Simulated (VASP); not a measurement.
# LaCo2P2: how cutoff and mesh change the moments, part 2 of 2

How far do the magnetic moments of LaCo2P2 depend on cutoff and mesh? The starting structure is a computed structure from the Materials Project. The reference starts from ferromagnetic moments.

VASP 6.6.1.

Results so far: reference 0.48 μB on Co; a 5×5×5 mesh 0.56 μB on Co.

## Step 4: Run with a 12×12×12 mesh (continued)

Level of this step: PBEsol, spin-polarised from a ferromagnetic start; plane waves and PAW (La, Co, P) (VASP).

OUTCAR, selected parts (step 4):

```text
  Total       -2.1697568     -2.1697568     -1.3114326      0.0000000     -0.0000000      0.0000000
  in kB      -43.7067870    -43.7067870    -26.4170190      0.0000000     -0.0000000      0.0000000
  external PRESSURE =     -37.9435310 kB  Pullay stress =       0.0000000 kB

 POSITION                                       TOTAL-FORCE (eV/Angst)
 -----------------------------------------------------------------------------------
      0.00000      0.00000      0.00000        -0.000000     -0.000000      0.000000
      0.00000      1.90019     -2.75353        -0.000000      0.000000      0.000000
     -1.90019      0.00000     -2.75353         0.000000      0.000000     -0.000000
      0.00000      0.00000     -3.85878        -0.000000      0.000000     -0.320103
     -1.90019      1.90019     -1.64827         0.000000     -0.000000      0.320103
 -----------------------------------------------------------------------------------
    total drift:                               -0.000000      0.000000     -0.000000

  FREE ENERGIE OF THE ION-ELECTRON SYSTEM (eV)
  ---------------------------------------------------
  free  energy   TOTEN  =       -37.7177338097 eV

  energy  without entropy=      -37.7191133725  energy(sigma->0) =      -37.71819366

 magnetization (x)
# of ion       s       p       d       f       tot
--------------------------------------------------
    1       -0.001   0.001   0.007  -0.001   0.006
    2        0.008  -0.001   0.488   0.000   0.495
    3        0.008  -0.001   0.488   0.000   0.495
    4        0.002   0.007   0.000   0.000   0.009
    5        0.002   0.007   0.000   0.000   0.009
--------------------------------------------------
tot          0.018   0.012   0.984  -0.001   1.013

[... 1 part as in an earlier step ...]

[... 2 further parts left out ...]
[key lines of the parts left out:]
E-fermi :   9.9751
```

A 12×12×12 mesh: the moments inside the Co spheres have a mean size of 0.49 μB, and the cell carries 1.01 μB, with no gap.

## Step 5: Run with a cutoff of 550 eV

Against step 2 the input has ENCUT = 550.

Contents of INCAR:

```
SYSTEM = LaCo2P2
PREC = Accurate
ENCUT = 550
EDIFF = 1E-07
NELM = 200
ISMEAR = 1
SIGMA = 0.15
LREAL = .FALSE.
ALGO = Normal
GGA = PS
NBANDS = 31
ISPIN = 2
MAGMOM = 0 2.4 2.4 0 0
LASPH = .TRUE.
LMAXMIX = 6
AMIX = 0.2
BMIX = 1E-04
AMIX_MAG = 0.8
BMIX_MAG = 1E-04
LORBIT = 11
LWAVE = .FALSE.
LCHARG = .FALSE.
KPAR = 8
```

Contents of POSCAR:

```
LaCo2P2
1.0
   -3.8003786470      0.0000000000      0.0000000000
    0.0000000000      3.8003786470      0.0000000000
    1.9001893235     -1.9001893235     -5.5070500327
La Co P
1 2 2
Direct
    0.0000000000      0.0000000000      0.0000000000
    0.2500000000      0.7500000000      0.5000000000
    0.7500000000      0.2500000000      0.5000000000
    0.3503490900      0.3503490900      0.7006981800
    0.6496509100      0.6496509100      0.2993018200
```

Contents of KPOINTS:

```
Automatic mesh
0
Gamma
8 8 8
0 0 0
```

The projector-augmented-wave data sets are La, Co and P (PBE family, release 64).

The run is started by

```console
$ mpirun -np 8 vasp_std
```

Log:

```text
[... set-up lines as in an earlier step ...]
 entering main loop
       N       E                     dE             d eps       ncg     rms          rms(c)
DAV:   1     0.292387586672E+03    0.29239E+03   -0.15514E+04  7900   0.183E+03
DAV:   2     0.458972177720E+01   -0.28780E+03   -0.25880E+03  7660   0.304E+02
DAV:   3    -0.385609380610E+02   -0.43151E+02   -0.39939E+02  8904   0.132E+02
DAV:   4    -0.421098196081E+02   -0.35489E+01   -0.34653E+01 12967   0.366E+01
[...]
DAV:  20    -0.377166972180E+02   -0.13064E-05   -0.94144E-06 11877   0.176E-02    0.415E-03
DAV:  21    -0.377166973841E+02   -0.16607E-06   -0.22126E-06 13415   0.806E-03    0.178E-03
DAV:  22    -0.377166973694E+02    0.14700E-07   -0.10239E-07  5961   0.206E-03
   1 F= -.37716697E+02 E0= -.37716632E+02  d E =-.196644E-03  mag=     0.9607
```

Wall time 63 s (8 MPI ranks of AMD EPYC 9R45, shared host); peak memory 3.6 GiB; 8.3 min of CPU time.

Parts of OUTCAR (step 5):

```text
  Total       -2.1585905     -2.1585905     -1.1743255      0.0000000      0.0000000      0.0000000
  in kB      -43.4818577    -43.4818577    -23.6551827      0.0000000      0.0000000      0.0000000
  external PRESSURE =     -36.8729660 kB  Pullay stress =       0.0000000 kB

 POSITION                                       TOTAL-FORCE (eV/Angst)
 -----------------------------------------------------------------------------------
      0.00000      0.00000      0.00000        -0.000000      0.000000      0.000000
      0.00000      1.90019     -2.75353         0.000000      0.000000      0.000000
     -1.90019      0.00000     -2.75353        -0.000000     -0.000000      0.000000
      0.00000      0.00000     -3.85878        -0.000000      0.000000     -0.329420
     -1.90019      1.90019     -1.64827         0.000000     -0.000000      0.329420
 -----------------------------------------------------------------------------------
    total drift:                                0.000000      0.000000     -0.000000

  FREE ENERGIE OF THE ION-ELECTRON SYSTEM (eV)
  ---------------------------------------------------
  free  energy   TOTEN  =       -37.7166973694 eV

  energy  without entropy=      -37.7165007253  energy(sigma->0) =      -37.71663182

 magnetization (x)
# of ion       s       p       d       f       tot
--------------------------------------------------
    1       -0.001   0.001   0.005  -0.003   0.001
    2        0.007  -0.002   0.474   0.000   0.479
    3        0.007  -0.002   0.474   0.000   0.479
    4        0.001   0.006   0.000   0.000   0.007
    5        0.001   0.006   0.000   0.000   0.007
--------------------------------------------------
tot          0.016   0.008   0.952  -0.003   0.974

[... 1 part as in an earlier step ...]

[... 2 further parts left out ...]
[key lines of the parts left out:]
E-fermi :   9.9736
```

A cutoff of 550 eV: the moments inside the Co spheres have a mean size of 0.48 μB, and the cell carries 0.96 μB, with no gap.

## Step 6: Comparison

```tsv
run	mean size of the moment on Co (μB)	cell (μB)	gap on the mesh (eV)	core minutes
reference	0.48	0.96	none	6.27
a 5×5×5 mesh	0.56	1.21	none	3.33
a 12×12×12 mesh	0.49	1.01	none	14.5
a cutoff of 550 eV	0.48	0.96	none	8.4
```

Core minutes are wall time times ranks of the run shown, on a shared host.

## Step 7: Summary of results

| Quantity | Value |
| --- | --- |
| mean size of the moment on Co, reference | 0.48 μB |
| mean size of the moment on Co, a 5×5×5 mesh | 0.56 μB |
| mean size of the moment on Co, a 12×12×12 mesh | 0.49 μB |
| mean size of the moment on Co, a cutoff of 550 eV | 0.48 μB |

The Co moment is 0.48 μB in the reference and moves most with a 5×5×5 mesh, by +0.080 μB. On finer settings it changes by +0.016 μB with a 12×12×12 mesh and +0.000 μB with a cutoff of 550 eV. The functional and the magnetic order aren't tested here. Further runs on this material are not shown.

[Lines on the potential files, build, host, timing and source positions are cut from VASP's logs without a mark.]

[Logs are printed without paths, hosts, clocks, repeated set-up lines and the standing remarks that a program may print on its own settings, such as how far it seeks lower states.]

[Hosts, paths, dates, database ids (printed as entryN), source tags and the programs' standing remarks are cut or masked in the printed files.]
